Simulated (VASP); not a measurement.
# Dynamics of SiMo3 at finite temperature, part 2 of 2

Wanted: temperature and structure of SiMo3 along a short trajectory. The start is a cell from a database of measured crystal structures.

VASP 6.6.1; PBE; plane waves and PAW (Mo, Si).

So far. Step 2 (Relax the host): The run ended after 3 ionic steps, 0.000 eV below its first step, once forces and stress met EDIFFG = -0.02.

### Step 4. Molecular dynamics, ensemble nve, n steps 120

File INCAR:

```
SYSTEM = SiMo3
PREC = Normal
ENCUT = 220
EDIFF = 1E-04
NELM = 120
ISMEAR = -1
SIGMA = 0.1034
LREAL = Auto
ALGO = VeryFast
GGA = PE
NBANDS = 112
LASPH = .TRUE.
LWAVE = .FALSE.
LCHARG = .FALSE.
KPAR = 4
IBRION = 0
NSW = 120
POTIM = 2
TEBEG = 1200
TEEND = 1200
ISYM = 0
ISIF = 2
NELMIN = 4
MAXMIX = 40
NBLOCK = 1
RANDOM_SEED = 567290 0 0
NWRITE = 1
MDALGO = 1
ANDERSEN_PROB = 0
```

File POSCAR:

```
SiMo3
   1.00000000000000
    -4.8855322797999996    4.8855322797999996    4.8855322797999996
     4.8855322797999996   -4.8855322797999996    4.8855322797999996
     4.8855322797999996    4.8855322797999996   -4.8855322797999996
  Mo              Si
    24     8
Direct
     0.3784452401067117    0.1355489321602959    0.2443475142072576
     0.8637574046780007    0.5911408152598508    0.2065327072179324
     0.8995052637930587    0.1259828816495069    0.7319281178839804
     0.3750849544392907    0.6100765394099474    0.7159412048363619
     0.6287928073217366    0.3665046390658349    0.2282299971785094
     0.1249542833759271    0.8569702103382589    0.2051467440828852
     0.1425295612506650    0.3836607327773012    0.7665744086671468
     0.6530626529716989    0.8807612580944432    0.7497800635903799
     0.1305499610263452    0.2569850187891093    0.3652863218257625
     0.6369301858061428    0.7562672145350111    0.3643493238144350
     0.6284869451524591    0.2390303326110061    0.8421826509290962
     0.1197449105793024    0.7431485971803623    0.8428656068652218
     0.2474936149190961    0.6295502833449065    0.3568049093043207
     0.7642466552762707    0.1328564403246839    0.3700308075575054
     0.7451384258851250    0.6198008969184831    0.8528945391288957
     0.2690355593514739    0.1318212269364073    0.8630104656724918
     0.3676301332493183    0.2315996067022254    0.5977206354459105
     0.9040724462123918    0.7524659031713089    0.6199989482986200
     0.8795199831723644    0.2661195267074916    0.0997167735930977
     0.3852475573686087    0.7574499375032547    0.1317286671684870
     0.2608355102194322    0.3638930153908609    0.1138387107972217
     0.7456955083767370    0.8621213593733839    0.1081890803748465
     0.7444039796245174    0.3732570137840608    0.5817831275709476
     0.2677723175476873    0.8661303854404639    0.6084620671037578
     0.5125238942187855    0.5149080608297703    0.4874353509900028
     0.0037065394655981   -0.0013218664185122    0.4814988935692159
    -0.0153213563864413    0.4882474983914356   -0.0277961137747994
     0.5110853901954593    0.0032957082501036   -0.0112836062707788
     0.0055106676783636    0.0101180522284295   -0.0131326720417786
     0.5229482561006223    0.4876252301230017   -0.0044703900007974
     0.5015694554388195    0.0226692965928540    0.4943524825323430
    -0.0003957744312050    0.4664978547534026    0.4551310139783193

  0.10367109E-02  0.24209121E-02  0.80208177E-03
 -0.32781386E-02  0.37147946E-02 -0.13754261E-02
 -0.83857739E-03  0.42950793E-02 -0.55509510E-03
  0.81098919E-02 -0.80386720E-03  0.17856227E-03
  0.16232724E-02 -0.22547080E-02 -0.29926905E-02
 -0.53266875E-02  0.26671538E-02  0.47677958E-02
  0.23285903E-02  0.43405409E-02 -0.24471564E-02
 -0.67529277E-02  0.81341873E-02  0.12608539E-02
  0.21161649E-02  0.37531081E-02  0.14964964E-02
 -0.84487535E-03  0.15844492E-02  0.47998615E-02
  0.15063147E-02  0.22683286E-02 -0.91331076E-03
 -0.19224567E-02  0.25166422E-02  0.56982908E-02
 -0.22974535E-02 -0.55290997E-03 -0.20253248E-02
 -0.15661078E-02  0.12076099E-02  0.20750711E-03
 -0.52503281E-03  0.23713246E-02 -0.74789362E-03
 -0.10350548E-02 -0.40322075E-03  0.31825513E-02
 -0.54488303E-03 -0.32230164E-02  0.42616501E-03
 -0.34782520E-02  0.18992622E-02 -0.23501629E-02
  0.68138108E-03 -0.10519531E-02  0.22592358E-02
 -0.47644287E-02 -0.24110621E-02 -0.23109941E-02
 -0.34247062E-02 -0.56244967E-03  0.15813726E-02
  0.62292154E-03  0.61218623E-03 -0.31292650E-02
 -0.32408079E-02 -0.32727431E-02  0.86034289E-02
  0.14246019E-02  0.29715784E-02  0.44534377E-02
  0.12136984E-02  0.66707842E-02 -0.79053121E-02
  0.54088803E-02  0.40291206E-02  0.57727357E-02
 -0.28418377E-02 -0.35418318E-02 -0.78552513E-02
 -0.72139168E-02  0.26585363E-02  0.18353762E-04
  0.36883738E-02 -0.65796858E-02 -0.24285838E-03
 -0.20275235E-02  0.31513887E-02 -0.23041123E-02
  0.14346261E-02 -0.22239950E-03  0.46631289E-02
  0.60237132E-02 -0.62483341E-02 -0.11867753E-01

           1
   2.00000000000000
  0.10000000E+01  0.00000000E+00  0.00000000E+00  0.00000000E+00
  0.37910494E+00  0.13592531E+00  0.24505524E+00
  0.86423624E+00  0.59018830E+00  0.20662208E+00
  0.90027079E+00  0.12569762E+00  0.73263562E+00
  0.37495696E+00  0.61177307E+00  0.71743665E+00
  0.62771874E+00  0.36622434E+00  0.22810075E+00
  0.12647611E+00  0.85685581E+00  0.20460237E+00
  0.14291711E+00  0.38363646E+00  0.76793949E+00
  0.65498569E+00  0.87963711E+00  0.75006279E+00
  0.13162448E+00  0.25772448E+00  0.36648768E+00
  0.63823696E+00  0.75707674E+00  0.36450070E+00
  0.62876430E+00  0.23915171E+00  0.84295527E+00
  0.12142639E+00  0.74392146E+00  0.84298723E+00
  0.24696589E+00  0.62866547E+00  0.35622148E+00
  0.76453631E+00  0.13257835E+00  0.36995743E+00
  0.74547072E+00  0.61954035E+00  0.85327245E+00
  0.26960445E+00  0.13226079E+00  0.86271607E+00
  0.36705766E+00  0.23157531E+00  0.59694940E+00
  0.90398015E+00  0.75127291E+00  0.61967575E+00
  0.87976710E+00  0.26672143E+00  0.99640923E-01
  0.38428102E+00  0.75600170E+00  0.13025994E+00
  0.26104407E+00  0.36351571E+00  0.11302260E+00
  0.74518030E+00  0.86160835E+00  0.10844189E+00
  0.74549510E+00  0.37435467E+00  0.58044989E+00
  0.26929211E+00  0.86733354E+00  0.60936190E+00
  0.51227120E+00  0.51353838E+00  0.48904919E+00
  0.57128421E-02  0.96685369E-03  0.48343072E+00
  0.98234582E+00  0.48605795E+00  0.97089724E+00
  0.51163331E+00  0.18228773E-02  0.98778397E+00
  0.41141885E-02  0.10823301E-01  0.98627552E+00
  0.52312168E+00  0.48673860E+00  0.99575965E+00
  0.50247841E+00  0.23917422E-01  0.49460061E+00
  0.99589612E+00  0.46530166E+00  0.45508504E+00
  0.00000000E+00  0.00000000E+00  0.00000000E+00
  0.00000000E+00  0.00000000E+00  0.00000000E+00
  0.00000000E+00  0.00000000E+00  0.00000000E+00
  0.00000000E+00  0.00000000E+00  0.00000000E+00
  0.00000000E+00  0.00000000E+00  0.00000000E+00
  0.00000000E+00  0.00000000E+00  0.00000000E+00
  0.00000000E+00  0.00000000E+00  0.00000000E+00
  0.00000000E+00  0.00000000E+00  0.00000000E+00
  0.00000000E+00  0.00000000E+00  0.00000000E+00
  0.00000000E+00  0.00000000E+00  0.00000000E+00
  0.00000000E+00  0.00000000E+00  0.00000000E+00
  0.00000000E+00  0.00000000E+00  0.00000000E+00
  0.00000000E+00  0.00000000E+00  0.00000000E+00
  0.00000000E+00  0.00000000E+00  0.00000000E+00
  0.00000000E+00  0.00000000E+00  0.00000000E+00
  0.00000000E+00  0.00000000E+00  0.00000000E+00
  0.00000000E+00  0.00000000E+00  0.00000000E+00
  0.00000000E+00  0.00000000E+00  0.00000000E+00
  0.00000000E+00  0.00000000E+00  0.00000000E+00
  0.00000000E+00  0.00000000E+00  0.00000000E+00
  0.00000000E+00  0.00000000E+00  0.00000000E+00
  0.00000000E+00  0.00000000E+00  0.00000000E+00
  0.00000000E+00  0.00000000E+00  0.00000000E+00
  0.00000000E+00  0.00000000E+00  0.00000000E+00
  0.00000000E+00  0.00000000E+00  0.00000000E+00
  0.00000000E+00  0.00000000E+00  0.00000000E+00
  0.00000000E+00  0.00000000E+00  0.00000000E+00
  0.00000000E+00  0.00000000E+00  0.00000000E+00
  0.00000000E+00  0.00000000E+00  0.00000000E+00
  0.00000000E+00  0.00000000E+00  0.00000000E+00
  0.00000000E+00  0.00000000E+00  0.00000000E+00
  0.00000000E+00  0.00000000E+00  0.00000000E+00
  0.00000000E+00  0.00000000E+00  0.00000000E+00
  0.00000000E+00  0.00000000E+00  0.00000000E+00
  0.00000000E+00  0.00000000E+00  0.00000000E+00
  0.00000000E+00  0.00000000E+00  0.00000000E+00
  0.00000000E+00  0.00000000E+00  0.00000000E+00
  0.00000000E+00  0.00000000E+00  0.00000000E+00
  0.00000000E+00  0.00000000E+00  0.00000000E+00
  0.00000000E+00  0.00000000E+00  0.00000000E+00
  0.00000000E+00  0.00000000E+00  0.00000000E+00
  0.00000000E+00  0.00000000E+00  0.00000000E+00
  0.00000000E+00  0.00000000E+00  0.00000000E+00
  0.00000000E+00  0.00000000E+00  0.00000000E+00
  0.00000000E+00  0.00000000E+00  0.00000000E+00
  0.00000000E+00  0.00000000E+00  0.00000000E+00
  0.00000000E+00  0.00000000E+00  0.00000000E+00
  0.00000000E+00  0.00000000E+00  0.00000000E+00
  0.00000000E+00  0.00000000E+00  0.00000000E+00
  0.00000000E+00  0.00000000E+00  0.00000000E+00
  0.00000000E+00  0.00000000E+00  0.00000000E+00
  0.00000000E+00  0.00000000E+00  0.00000000E+00
  0.00000000E+00  0.00000000E+00  0.00000000E+00
  0.00000000E+00  0.00000000E+00  0.00000000E+00
  0.00000000E+00  0.00000000E+00  0.00000000E+00
  0.00000000E+00  0.00000000E+00  0.00000000E+00
  0.00000000E+00  0.00000000E+00  0.00000000E+00
  0.00000000E+00  0.00000000E+00  0.00000000E+00
  0.00000000E+00  0.00000000E+00  0.00000000E+00
  0.00000000E+00  0.00000000E+00  0.00000000E+00
  0.00000000E+00  0.00000000E+00  0.00000000E+00
  0.00000000E+00  0.00000000E+00  0.00000000E+00
  0.00000000E+00  0.00000000E+00  0.00000000E+00
  0.00000000E+00  0.00000000E+00  0.00000000E+00
```

File KPOINTS:

```
Automatic mesh
0
Gamma
2 2 2
0 0 0
```

Potentials, in the order of the species: Mo and Si (PBE family, release 64).

Run with:

```console
$ mpirun -np 4 vasp_std
```

It took 18 min on 4 MPI ranks of AMD EPYC 9R45, shared host; peak memory 1.4 GiB.

Rows from the run:

```
time (fs)  T (K)  potential (meV/atom)  conserved (meV/atom)
      2.0    994                   0.0                  0.00
     18.0    795                  24.9                  0.00
     34.0   1009                  -2.0                 -0.10
     50.0   1093                 -12.5                 -0.11
     66.0   1083                 -11.3                 -0.11
     82.0   1218                 -28.3                 -0.22
     98.0   1086                 -11.9                 -0.27
    114.0    857                  16.9                 -0.26
    128.0    942                   6.1                 -0.35
    144.0   1075                 -10.7                 -0.45
    160.0   1059                  -8.7                 -0.47
    176.0   1124                 -16.8                 -0.54
    192.0   1136                 -18.5                 -0.62
    208.0   1001                  -1.5                 -0.62
    224.0   1036                  -6.0                 -0.73
    240.0    981                   0.8                 -0.78
```

Mean square displacement at the end: Mo 0.036 Å², Si 0.067 Å².

Positions (Å) and forces (eV/Å) at 240.0 fs:

```xyz
32
Lattice="-4.886 4.886 4.886 4.886 -4.886 4.886 4.886 4.886 -4.886" Properties=species:S:1:pos:R:3:forces:R:3 pbc="T T T"
Mo   -0.200    2.367    1.207    0.732    0.461    1.270
Mo   -0.071    2.476    6.228   -1.487   -1.373   -1.439
Mo   -0.147    7.449    1.342    0.028   -1.061    0.055
Mo    5.019    2.400    1.428   -2.912   -0.524   -1.734
Mo    0.012    2.277    3.874   -1.421    1.084   -1.697
Mo    4.609   -2.592    3.586    1.384    0.567    3.083
Mo    4.733    2.545   -1.103    0.752   -1.955   -0.524
Mo    4.669    2.568    3.721    0.171   -1.672    1.414
Mo    2.434    1.120   -0.006   -0.784    0.481    0.903
Mo    2.339    1.174    5.105   -0.130    0.752   -1.564
Mo    2.150    6.018    0.031    1.358    0.535    0.582
Mo    7.194    1.189    0.356   -0.067   -0.343   -2.675
Mo    3.545   -0.146    2.640   -0.443    1.181   -1.567
Mo   -1.279    4.934    2.559   -0.929   -1.077    0.084
Mo    3.464    4.733    2.419    1.043    0.920    1.275
Mo    3.566    4.946   -2.397   -0.620   -0.804    1.299
Mo    2.283    3.519    0.122    0.076    1.214   -1.569
Mo    2.224    3.620    5.130    1.653    0.522   -1.486
Mo   -2.698    3.625    4.964    1.746   -0.956    0.614
Mo    2.338   -1.183    4.889   -0.261   -1.347    1.121
Mo    1.119    0.066    2.645   -0.199   -0.940   -0.928
Mo    1.042   -0.029    7.365    0.949    0.159    0.426
Mo    1.112    4.692    2.533   -1.053    0.843    0.420
Mo    5.903   -0.015    2.638    1.196   -0.321    0.189
Si    2.352    2.336    2.343   -0.247   -0.291    1.506
Si    2.306    2.379    7.365    0.333    0.547    1.442
Si    2.277    7.050    2.605   -0.733    1.301   -0.596
Si   -2.523    2.525    2.565    0.910   -0.072    0.847
Si    4.844    4.919   -4.815   -0.790   -0.163    0.026
Si    4.711    4.674    0.141   -0.148    1.797   -0.301
Si    4.671   -0.023    5.028    0.978    0.005    0.054
Si    4.851   -0.062    0.149   -1.083    0.534   -0.528
```

Numbers from this step:

| Quantity | Value |
| --- | --- |
| electronic cycles | 501 |
| mean temperature over the second half | 1051 K |
| mean potential energy over the second half | -9.772 eV/atom |
| drift of conserved energy | -3.701 meV/atom/ps |

Second half of the stage. Table of pair distribution g(r) by r; read off at these points:

```
r (Å)  Mo-Mo  Mo-Si  Si-Si
 0.04      0      0      0
 0.21      0      0      0
 0.39      0      0      0
 0.56      0      0      0
 0.64      0      0      0
 0.81      0      0      0
 0.99      0      0      0
 1.16      0      0      0
 1.33      0      0      0
 1.50      0      0      0
 1.67      0      0      0
 1.84      0      0      0
 1.93      0      0      0
 2.10      0      0      0
 2.27  0.359      0      0
 2.36   1.81  0.027      0
 2.44   1.69  0.428      0
 2.61  0.477   5.63      0
 2.79   1.50   6.23      0
 2.96   4.16   1.62      0
 3.04   3.63  0.463      0
 3.21  0.936      0      0
 3.39  0.009      0      0
 3.56      0      0      0
 3.73      0      0      0
 3.90      0      0  0.712
 4.07      0   0.15   2.83
 4.16      0  0.583   5.46
 4.33  0.465   2.40   4.50
 4.50   3.42   2.25   1.58
 4.59   4.19   1.08  0.965
 4.67   2.95  0.314   1.34
 4.84   1.46      0   3.10
 5.01  0.578      0   1.78
 5.19    0.3  0.045  0.554
 5.36  0.894  0.885      0
 5.44   1.31   1.96      0
 5.61   1.49   3.21      0
 5.79   1.20   1.31      0
 5.96  0.179  0.163      0
```

Beyond half the shortest lattice vector, 4.2 Å, g(r) counts periodic images.

From every step, with the plain mean of all displacements taken off; figures from the saved frames alone differ a little. The mean square displacement by time:

```
time (fs)  Mo (Å²)  Si (Å²)
       10   0.0023    0.007
       20   0.0078   0.0242
       30   0.0155   0.0473
       40    0.025   0.0731
       50   0.0358    0.094
       60   0.0471   0.0982
       70   0.0576   0.0818
       80   0.0665   0.0571
       90   0.0729   0.0424
      100   0.0765   0.0439
      110   0.0766    0.053
      120   0.0731    0.062
      130   0.0662   0.0716
      140   0.0571   0.0827
      150   0.0473   0.0884
      160   0.0383   0.0781
      170   0.0305   0.0538
      180    0.024   0.0321
      190   0.0194   0.0268
      200   0.0179   0.0348
      210   0.0202   0.0422
      220   0.0254   0.0438
      230   0.0318   0.0509
```

### Step 5. Summary of results

* stage 1 (langevin, 1200 to 1200 K): mean temperature over the second half 963 K
* stage 2 (nve, from 994 K): mean temperature over the second half 1051 K

Over the second half of the last stage the temperature averages 1051 K (no thermostat; its first frame stands at 994 K). The stage lasts 238 fs, and over its second half the mean square displacements average 0.036 Å² for Mo and 0.056 Å² for Si. In the last stage all atoms vibrate about fixed places. The run is short and the cell small, so averages carry sampling noise and a crystal can overheat past its melting point. Pair distances beyond half the cell's width count periodic images.

[Lines on the potential files, build, host, timing and source positions are cut from VASP's logs without a mark.]

[Logs are printed without paths, hosts, clocks, repeated set-up lines and the standing remarks that a program may print on its own settings, such as how far it seeks lower states.]

[Hosts, paths, dates, database ids (printed as entryN), source tags and the programs' standing remarks are cut or masked in the printed files.]

[Runs that stopped without an error message from VASP are left out.]
